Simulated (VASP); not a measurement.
# Mn3SnN (Pm-3m) in VASP: a series of runs

Aim: see how the results for Mn3SnN move with the level of theory and the settings. Levels: LDA, PBEsol+D3(BJ), BLYP+D3(BJ). Tasks: single point, relaxation of cell and atoms.

Everything below comes from runs of VASP 6.6.1. Logs are shortened: lines on timing, memory, paths and dates and some standing lists are left out, and cuts for length are marked.

## (1) The cell of the first run

It takes space group Pm-3m (No. 221, cubic). The conventional cell has a = 3.781 Å, b = 3.781 Å, c = 3.781 Å, α = 90.00°, β = 90.00°, γ = 90.00°. Within 2.5 Å of Mn (site symmetry 4/mmm) lie 2 N at 1.89 Å. Sn (site symmetry m-3m) has 12 Mn at 2.67 Å and 8 N at 3.27 Å within 3.5 Å. Within 2.5 Å of N (site symmetry m-3m) lie 6 Mn at 1.89 Å.

## (2) Single point, LDA, collinear spin, ferromagnetic start

File INCAR:

```
ALGO = Normal ; EDIFF = 1E-7
ENCUT = 520 ; ISIF = 2
ISMEAR = 0 ; ISPIN = 2
LASPH = T ; LCHARG = F
LMAXMIX = 4 ; LORBIT = 11
LREAL = F ; LWAVE = F
MAGMOM = 4 4 4 0 0 ; NBANDS = 41
NELM = 150 ; PREC = Accurate
SIGMA = 0.15
```

File KPOINTS:

```
k-points
0
Gamma
  6 6 6
```

File POSCAR:

```
Mn3SnN
1.0
    3.7808109230      0.0000000000      0.0000000000
    0.0000000000      3.7808109230      0.0000000000
    0.0000000000      0.0000000000      3.7808109230
Mn Sn N
3 1 1
Direct
    0.0000000000      0.5000000000      0.5000000000
    0.5000000000      0.5000000000      0.0000000000
    0.5000000000      0.0000000000      0.5000000000
    0.0000000000      0.0000000000      0.0000000000
    0.5000000000      0.5000000000      0.5000000000
```

Potentials or basis: VASP PAW LDA potentials, release 64 (Mn_pv, Sn_d, N).

Started as:

```console
$ cat potpaw_LDA.64/Mn_pv/POTCAR potpaw_LDA.64/Sn_d/POTCAR potpaw_LDA.64/N/POTCAR > POTCAR
$ mpirun -np 1 vasp_std > vasp.out
```

OUTCAR:

```text
EDIFF = 1E-7
   ENCUT = 520
   ISIF = 2
   ISMEAR = 0
   ISPIN = 2
   LASPH = T
   LORBIT = 11
   LREAL = F
   NELM = 150
   PREC = Accurate

 ion  position               nearest neighbor table
   1  0.000  0.500  0.500-   5 1.89   5 1.89   4 2.67   2 2.67   2 2.67   4 2.67   3 2.67   4 2.67
                             4 2.67   2 2.67   3 2.67   3 2.67   2 2.67   3 2.67
   2  0.500  0.500  0.000-   5 1.89   5 1.89   4 2.67   1 2.67   1 2.67   3 2.67   3 2.67   3 2.67
                             4 2.67   3 2.67   1 2.67   4 2.67   1 2.67   4 2.67
   3  0.500  0.000  0.500-   5 1.89   5 1.89   4 2.67   1 2.67   2 2.67   4 2.67   1 2.67   2 2.67
                             2 2.67   2 2.67   1 2.67   4 2.67   4 2.67   1 2.67
   4  0.000  0.000  0.000-   1 2.67   2 2.67   3 2.67   1 2.67   3 2.67   1 2.67   2 2.67   1 2.67
                             2 2.67   3 2.67   3 2.67   2 2.67
   5  0.500  0.500  0.500-   1 1.89   2 1.89   3 1.89   2 1.89   3 1.89   1 1.89

  LATTYP: Found a simple cubic cell.
 ALAT       =     3.7808109230

  Lattice vectors:

 A1 = (   3.7808109230,   0.0000000000,   0.0000000000)
 A2 = (   0.0000000000,   3.7808109230,   0.0000000000)
 A3 = (   0.0000000000,   0.0000000000,   3.7808109230)

Analysis of symmetry for initial positions (statically):
=====================================================================
 Subroutine PRICEL returns:
 Original cell was already a primitive cell.

 Routine SETGRP: Setting up the symmetry group for a
 simple cubic supercell.

 Subroutine GETGRP returns: Found 48 space group operations
[... 9 lines left out ...]

 Routine SETGRP: Setting up the symmetry group for a
 simple cubic supercell.

 Subroutine GETGRP returns: Found 48 space group operations
 (whereof 48 operations were pure point group operations)
 out of a pool of 48 trial point group operations.

The dynamic configuration has the point symmetry O_h .

Analysis of structural, dynamic, and magnetic symmetry:
=====================================================================
 Subroutine PRICEL returns:
 Original cell was already a primitive cell.

 Routine SETGRP: Setting up the symmetry group for a
 simple cubic supercell.

 Subroutine GETGRP returns: Found 48 space group operations
 (whereof 48 operations were pure point group operations)
 out of a pool of 48 trial point group operations.

The overall configuration has the point symmetry O_h .

 Subroutine INISYM returns: Found 48 space group operations
[... 5 lines left out ...]
                                     Primitive cell

  volume of cell :      54.0449

  direct lattice vectors                    reciprocal lattice vectors
     3.780810923  0.000000000  0.000000000     0.264493523  0.000000000  0.000000000
     0.000000000  3.780810923  0.000000000     0.000000000  0.264493523  0.000000000
     0.000000000  0.000000000  3.780810923     0.000000000  0.000000000  0.264493523

  length of vectors
     3.780810923  3.780810923  3.780810923     0.264493523  0.264493523  0.264493523

  position of ions in fractional coordinates (direct lattice)
     0.000000000  0.500000000  0.500000000
     0.500000000  0.500000000  0.000000000
     0.500000000  0.000000000  0.500000000
     0.000000000  0.000000000  0.000000000
     0.500000000  0.500000000  0.500000000

  ion indices of the primitive-cell ions
   primitive index   ion index
                 1           1
                 2           2
                 3           3
                 4           4
                 5           5

----------------------------------------------------------------------------------------

 KPOINTS: k-points

Automatic generation of k-mesh.
 Grid dimensions read from file:
 generate k-points for:    6    6    6

 Generating k-lattice:

  Cartesian coordinates                     Fractional coordinates (reciprocal lattice)
     0.044082254  0.000000000  0.000000000     0.166666667  0.000000000  0.000000000
     0.000000000  0.044082254  0.000000000     0.000000000  0.166666667  0.000000000
     0.000000000  0.000000000  0.044082254     0.000000000  0.000000000  0.166666667

  Length of vectors
     0.044082254  0.044082254  0.044082254

  Shift w.r.t. Gamma in fractional coordinates (k-lattice)
     0.000000000  0.000000000  0.000000000

 Subroutine IBZKPT returns following result:
 ===========================================

 Found     20 irreducible k-points:

 Following reciprocal coordinates:
            Coordinates               Weight
  0.000000  0.000000  0.000000      1.000000
  0.166667  0.000000  0.000000      6.000000
  0.333333  0.000000  0.000000      6.000000
  0.500000  0.000000  0.000000      3.000000
  0.166667  0.166667  0.000000     12.000000
  0.333333  0.166667  0.000000     24.000000
[... 12 lines left out ...]
  0.500000  0.500000  0.333333      6.000000
  0.500000  0.500000  0.500000      1.000000
   k-points           NKPTS =     20   k-points in BZ     NKDIM =     20   number of bands    NBANDS=     41
   number of dos      NEDOS =    301   number of ions     NIONS =      5
   total plane-waves  NPLWV =  21952
   dimension x,y,z NGX =    28 NGY =   28 NGZ =   28
   dimension x,y,z NGXF=    56 NGYF=   56 NGZF=   56
   ions per type =               3   1   1
   NGX,Y,Z   is equivalent  to a cutoff of  12.31, 12.31, 12.31 a.u.
   NGXF,Y,Z  is equivalent  to a cutoff of  24.62, 24.62, 24.62 a.u.
 SYSTEM =  unknown system
   PREC   = accura    normal or accurate (medium, high low for compatibility)
   ISTART =      0    job   : 0-new  1-cont  2-samecut
   ICHARG =      2    charge: 1-file 2-atom 10-const
   ISPIN  =      2    spin polarized calculation?
   LNONCOLLINEAR =      F non collinear calculations
   LSORBIT =      F    spin-orbit coupling
   LASPH  =      T    aspherical Exc in radial PAW
   ENCUT  =  520.0 eV  38.22 Ry    6.18 a.u.   7.03  7.03  7.03*2*pi/ulx,y,z
   NELM   =    150;   NELMIN=  2; NELMDL= -5     # of ELM steps
   EDIFF  = 0.1E-06   stopping-criterion for ELM
   LREAL  =      F    real-space projection
   EDIFFG = 0.1E-05   stopping-criterion for IOM
   NSW    =      0    number of steps for IOM
   IBRION =     -1    ionic relax: 0-MD 1-quasi-New 2-CG
   NFREE  =      0    steps in history (QN), initial steepest desc. (CG)
   ISIF   =      2    stress and relaxation
   ISYM   =      2    0-nonsym 1-usesym 2-fastsym
   POTIM  = 0.5000    time-step for ionic-motion
   TEBEG  =    0.0;   TEEND  =   0.0 temperature during run
   PSTRESS=    0.0 pullay stress
   NELECT =      58.0000    total number of electrons
   NUPDOWN=      -1.0000    fix difference up-down
   EMIN   =  10.00;   EMAX   =-10.00  energy-range for DOS
   EFERMI =   0.00;   METHOD = LEGACY
   ISMEAR =     0;   SIGMA  =   0.15  broadening in eV -4-tet -1-fermi 0-gaus
   EFERMI_NEDOS =   21; number of points for ismear=-14 and -15
   IALGO  =     38    algorithm
   IMIX   =      4    mixing-type and parameters
     AMIX     =   0.40;   BMIX     =  1.00
     AMIX_MAG =   1.60;   BMIX_MAG =  1.00
  volume/ion in A,a.u.               =      10.81        72.94
  Fermi-wavevector in a.u.,A,eV,Ry     =   1.676097  3.167364 38.222872  2.809302
  Thomas-Fermi vector in A             =   2.760600
   LORBIT       =     11    0 simple, 1 ext, 2 COOP (PROOUT), +10 PAW based schemes
   GGA     = CA    functional components
   LHFCALC =     F    Hartree Fock is set to
   AEXX    =    0.0000 exact exchange contribution
   IVDW    =     0    specifies the selected vdW correction
   LEPSILON=     F    determine dielectric tensor
   LRPA    =     F    only Hartree local field effects (RPA)
 spin polarized calculation
 Gauss-broadening in eV      SIGMA  =   0.15
  energy-cutoff  :      520.00
  volume of cell :       54.04
 maximum number of plane-waves:      1472
   NGX = 15   NGY = 15   NGZ = 15

 number of electron      58.0000000 magnetization      12.0000000

 number of electron      58.0000100 magnetization       1.9833202

 Free energy of the ion-electron system (eV)
  ---------------------------------------------------
  ext. energy  EPLUGINS =         0.00000000
  ---------------------------------------------------
  free energy    TOTEN  =       -45.43067730 eV

  energy without entropy =      -45.37495236  energy(sigma->0) =      -45.40281483

 E-fermi :  12.1512     XC(G=0): -13.9502

 val. band max:       12.1398897975   @ k =   0.5000   0.3333   0.0000
 cond. band min:      12.1680876869   @ k =   0.1667   0.1667   0.1667
 fundamental gap:      0.0281978894
 Fermi energy:        12.1511582972

 spin component 1

 k-point     1 :       0.0000    0.0000    0.0000
  band No.  band energies     occupation
      1     -36.1522      1.00000
      2     -36.1522      1.00000
      3     -36.1522      1.00000
      4     -35.7804      1.00000
      5     -35.7804      1.00000
      6     -35.7804      1.00000
[... 33 lines left out ...]
     40      20.9998      0.00000
     41      23.0601      0.00000

 k-point     2 :       0.1667    0.0000    0.0000
  band No.  band energies     occupation
      1     -36.1455      1.00000
      2     -36.1455      1.00000
      3     -36.1411      1.00000
      4     -35.7841      1.00000
      5     -35.7841      1.00000
      6     -35.7815      1.00000
[... 33 lines left out ...]
     40      21.9815      0.00000
     41      22.2164      0.00000

 k-point     3 :       0.3333    0.0000    0.0000
  band No.  band energies     occupation
      1     -36.1311      1.00000
      2     -36.1311      1.00000
      3     -36.1156      1.00000
      4     -35.8133      1.00000
      5     -35.7959      1.00000
      6     -35.7959      1.00000
[... 698 lines left out ...]
      1     -36.3588      1.00000
      2     -35.9793      1.00000
      3     -35.9546      1.00000
      4     -35.9214      1.00000
      5     -35.9054      1.00000
      6     -35.9054      1.00000
[... 33 lines left out ...]
     40      20.8388      0.00000
     41      22.9109      0.00000

 k-point    20 :       0.5000    0.5000    0.5000
  band No.  band energies     occupation
      1     -36.3841      1.00000
      2     -35.9545      1.00000
      3     -35.9545      1.00000
      4     -35.9210      1.00000
      5     -35.9210      1.00000
      6     -35.9210      1.00000
[... 33 lines left out ...]
     40      21.0032      0.00000
     41      21.2543      0.00000
 Fermi energy:        12.1511582972

 spin component 2

 k-point     1 :       0.0000    0.0000    0.0000
  band No.  band energies     occupation
      1     -35.6725      1.00000
      2     -35.6725      1.00000
      3     -35.6725      1.00000
      4     -35.0189      1.00000
      5     -35.0189      1.00000
      6     -35.0189      1.00000
[... 33 lines left out ...]
     40      21.0935      0.00000
     41      23.2345      0.00000

 k-point     2 :       0.1667    0.0000    0.0000
  band No.  band energies     occupation
      1     -35.6685      1.00000
      2     -35.6685      1.00000
      3     -35.6666      1.00000
      4     -35.0286      1.00000
      5     -35.0203      1.00000
      6     -35.0203      1.00000
[... 33 lines left out ...]
     40      22.0786      0.00000
     41      22.4039      0.00000

 k-point     3 :       0.3333    0.0000    0.0000
  band No.  band energies     occupation
      1     -35.6603      1.00000
      2     -35.6603      1.00000
      3     -35.6542      1.00000
      4     -35.0486      1.00000
      5     -35.0252      1.00000
      6     -35.0252      1.00000
[... 699 lines left out ...]
      2     -35.5233      1.00000
      3     -35.4979      1.00000
      4     -35.1515      1.00000
      5     -35.1349      1.00000
      6     -35.1349      1.00000
[... 33 lines left out ...]
     40      21.0614      0.00000
     41      23.0307      0.00000

 k-point    20 :       0.5000    0.5000    0.5000
  band No.  band energies     occupation
      1     -35.9385      1.00000
      2     -35.4979      1.00000
      3     -35.4979      1.00000
      4     -35.1510      1.00000
      5     -35.1510      1.00000
      6     -35.1510      1.00000
[... 33 lines left out ...]
     40      21.2206      0.00000
     41      21.3246      0.00000

------------------------ aborting loop because EDIFF is reached ----------------------------------------

  FORCE on cell =-STRESS in cart. coord.  units (eV):
  Direction    XX          YY          ZZ          XY          YZ          ZX
  --------------------------------------------------------------------------------------
  -------------------------------------------------------------------------------------
  Total        0.2795991      0.2795991      0.2795991      0.0000000     -0.0000000     -0.0000000
  in kB        8.2887962      8.2887962      8.2887962      0.0000000     -0.0000000     -0.0000000
  external PRESSURE =       8.2887962 kB  Pullay stress =       0.0000000 kB

 VOLUME and BASIS-vectors are now :
 -----------------------------------------------------------------------------
  energy-cutoff  :      520.00
  volume of cell :       54.04
      direct lattice vectors                 reciprocal lattice vectors
     3.780810923  0.000000000  0.000000000     0.264493523  0.000000000  0.000000000
     0.000000000  3.780810923  0.000000000     0.000000000  0.264493523  0.000000000
     0.000000000  0.000000000  3.780810923     0.000000000  0.000000000  0.264493523

 POSITION                                       TOTAL-FORCE (eV/Angst)
 -----------------------------------------------------------------------------------
      0.00000      1.89041      1.89041         0.000000      0.000000      0.000000
      1.89041      1.89041      0.00000         0.000000      0.000000      0.000000
      1.89041      0.00000      1.89041         0.000000      0.000000      0.000000
      0.00000      0.00000      0.00000         0.000000      0.000000      0.000000
      1.89041      1.89041      1.89041         0.000000      0.000000      0.000000
 -----------------------------------------------------------------------------------
    total drift:                                0.000000      0.000000      0.000000

  FREE ENERGIE OF THE ION-ELECTRON SYSTEM (eV)
  ---------------------------------------------------
  free  energy   TOTEN  =       -45.4306772994 eV

  energy  without entropy=      -45.3749523599  energy(sigma->0) =      -45.40281483

 total charge

# of ion       s       p       d       tot
------------------------------------------
    1        0.319   6.378   5.389  12.085
    2        0.319   6.378   5.389  12.085
    3        0.319   6.378   5.389  12.085
    4        1.096   1.452  10.131  12.678
    5        1.239   2.524   0.000   3.763
--------------------------------------------------
tot          3.292  23.109  26.297  52.698

 magnetization (x)

# of ion       s       p       d       tot
------------------------------------------
    1       -0.001   0.003   0.678   0.681
    2       -0.001   0.003   0.678   0.681
    3       -0.001   0.003   0.678   0.681
    4       -0.010  -0.056   0.014  -0.053
    5       -0.004  -0.045   0.000  -0.048
--------------------------------------------------
tot         -0.017  -0.091   2.049   1.941
```

Run time: 41 s. Hardware: 1 thread of Intel Xeon 6975P-C (Granite Rapids), shared host; peak memory 0.19 GiB.

Results:

| Quantity | Value |
| --- | --- |
| Free energy | -45.4307 eV |
| Pressure | 0.8 GPa |
| Band gap on the k mesh | zero (filled and empty bands overlap) |
| Net moment | 1.98 μB per cell |
| Site moments | Mn +0.68; Sn -0.05; N -0.05 μB |
| Valence electrons inside the program's atomic spheres | Mn 12.09; Sn 12.68; N 3.76 |

Levels at points of the mesh, in eV from the Fermi level:
Spin up:
| k point | band 27 | band 28 | band 29 | band 30 | band 31 | band 32 | band 33 | band 34 |
| --- | --- | --- | --- | --- | --- | --- | --- | --- |
| (0.00, 0.00, 0.00) | -0.89 | -0.55 | -0.55 | 0.70 | 0.70 | 0.70 | 0.70 | 0.98 |
| (0.50, 0.00, 0.00) | -0.96 | -0.96 | -0.75 | -0.19 | 0.38 | 0.38 | 0.70 | 2.36 |
| (0.50, 0.50, 0.00) | -0.94 | -0.84 | -0.53 | -0.52 | -0.27 | 1.03 | 1.03 | 1.04 |
| (0.50, 0.50, 0.50) | -1.77 | -1.77 | -0.51 | -0.51 | 0.57 | 0.57 | 0.57 | 1.75 |
Spin down:
```csv
k point,band 26,band 27,band 28,band 29,band 30,band 31
"(0.00, 0.00, 0.00)",-0.07,-0.07,-0.06,-0.06,1.01,1.01
"(0.50, 0.00, 0.00)",-0.48,-0.34,-0.34,-0.27,0.35,0.78
"(0.50, 0.50, 0.00)",-1.39,-0.54,-0.31,-0.02,0.37,0.52
"(0.50, 0.50, 0.50)",-1.29,-1.29,-1.29,0.39,0.39,1.12
```

Caveat: spin-orbit coupling is left out, which moves the levels of the heavy elements; the moment fell far below its start of 4 μB, so a state of higher moment may lie lower in energy; only a ferromagnetic start was run, and an antiferromagnetic order may lie lower in energy.

## (3) Single point, PBEsol+D3(BJ), collinear spin, ferromagnetic start

This run uses another cell than the first one, of 10.89 Å³/atom, 1.008 times its volume.

File INCAR:

```
PREC = Accurate
ENCUT = 520
EDIFF = 1E-7
ISMEAR = 0
SIGMA = 0.15
LREAL = False
LASPH = True
NELM = 150
ALGO = Normal
ISIF = 2
LWAVE = False
LCHARG = True
ISPIN = 2
MAGMOM = 4 4 4 0 0
LORBIT = 11
LMAXMIX = 4
GGA = PS
IVDW = 12
LELF = True
LVHAR = True
NBANDS = 41
```

File KPOINTS:

```
regular mesh
0
Gamma
  6 6 6
```

Changes to POSCAR since step 2:

```diff
@@ -2,5 +2,5 @@
 1.0
-    3.7808109230      0.0000000000      0.0000000000
-    0.0000000000      3.7808109230      0.0000000000
-    0.0000000000      0.0000000000      3.7808109230
+    3.7903705951      0.0000000000      0.0000000000
+    0.0000000000      3.7903705951      0.0000000000
+    0.0000000000      0.0000000000      3.7903705951
 Mn Sn N
```

Potentials or basis: VASP PAW PBE potentials, release 64 (Mn_pv, Sn_d, N).

Started as:

```console
$ cat potpaw_PBE.64/Mn_pv/POTCAR potpaw_PBE.64/Sn_d/POTCAR potpaw_PBE.64/N/POTCAR > POTCAR
$ mpirun -np 1 vasp_std > vasp.out
```

Run time: 44 s. Hardware: 1 thread of Intel Xeon 6975P-C (Granite Rapids), shared host; peak memory 0.23 GiB.

The run converged. Its results:

```
Free energy                                           : -45.0927 eV
Pressure                                              : 0.5 GPa
Net moment                                            : 2.31 μB per cell
Site moments                                          : Mn +0.81; Sn -0.09; N -0.06 μB
Valence electrons inside the program's atomic spheres : Mn 12.06; Sn 12.65; N 3.78
Dispersion energy per atom                            : -0.365 eV
```

Levels at points of the mesh, in eV from the Fermi level:
Spin up:
```tsv
k point	band 28	band 29	band 30	band 31	band 32	band 33
(0.00, 0.00, 0.00)	-0.68	-0.68	0.55	0.55	0.55	0.57
(0.50, 0.00, 0.00)	-1.13	-0.88	-0.31	0.26	0.26	0.55
(0.50, 0.50, 0.00)	-0.94	-0.78	-0.65	-0.51	0.88	0.88
(0.50, 0.50, 0.50)	-1.88	-0.76	-0.76	0.43	0.43	0.43
```
Spin down:
| k point | band 24 | band 25 | band 26 | band 27 | band 28 | band 29 | band 30 | band 31 | band 32 | band 33 |
| --- | --- | --- | --- | --- | --- | --- | --- | --- | --- | --- |
| (0.00, 0.00, 0.00) | -3.04 | -0.04 | -0.04 | 0.03 | 0.03 | 0.03 | 0.89 | 0.89 | 0.89 | 1.26 |
| (0.50, 0.00, 0.00) | -1.81 | -1.07 | -0.38 | -0.29 | -0.29 | -0.26 | 0.33 | 0.78 | 0.78 | 1.26 |
| (0.50, 0.50, 0.00) | -1.57 | -1.39 | -1.39 | -0.56 | -0.33 | 0.00 | 0.49 | 0.60 | 1.36 | 1.53 |
| (0.50, 0.50, 0.50) | -1.66 | -1.66 | -1.29 | -1.29 | -1.29 | 0.51 | 0.51 | 1.12 | 1.12 | 1.12 |

Caveat: the PAW data sets were made with another functional, which shifts forces and pressure a little; spin-orbit coupling is left out, which moves the levels of the heavy elements; the moment fell far below its start of 4 μB, so a state of higher moment may lie lower in energy; only a ferromagnetic start was run, and an antiferromagnetic order may lie lower in energy; pairwise dispersion overbinds metals, which lowers pressure and volume.

[end of part 1 of 2]
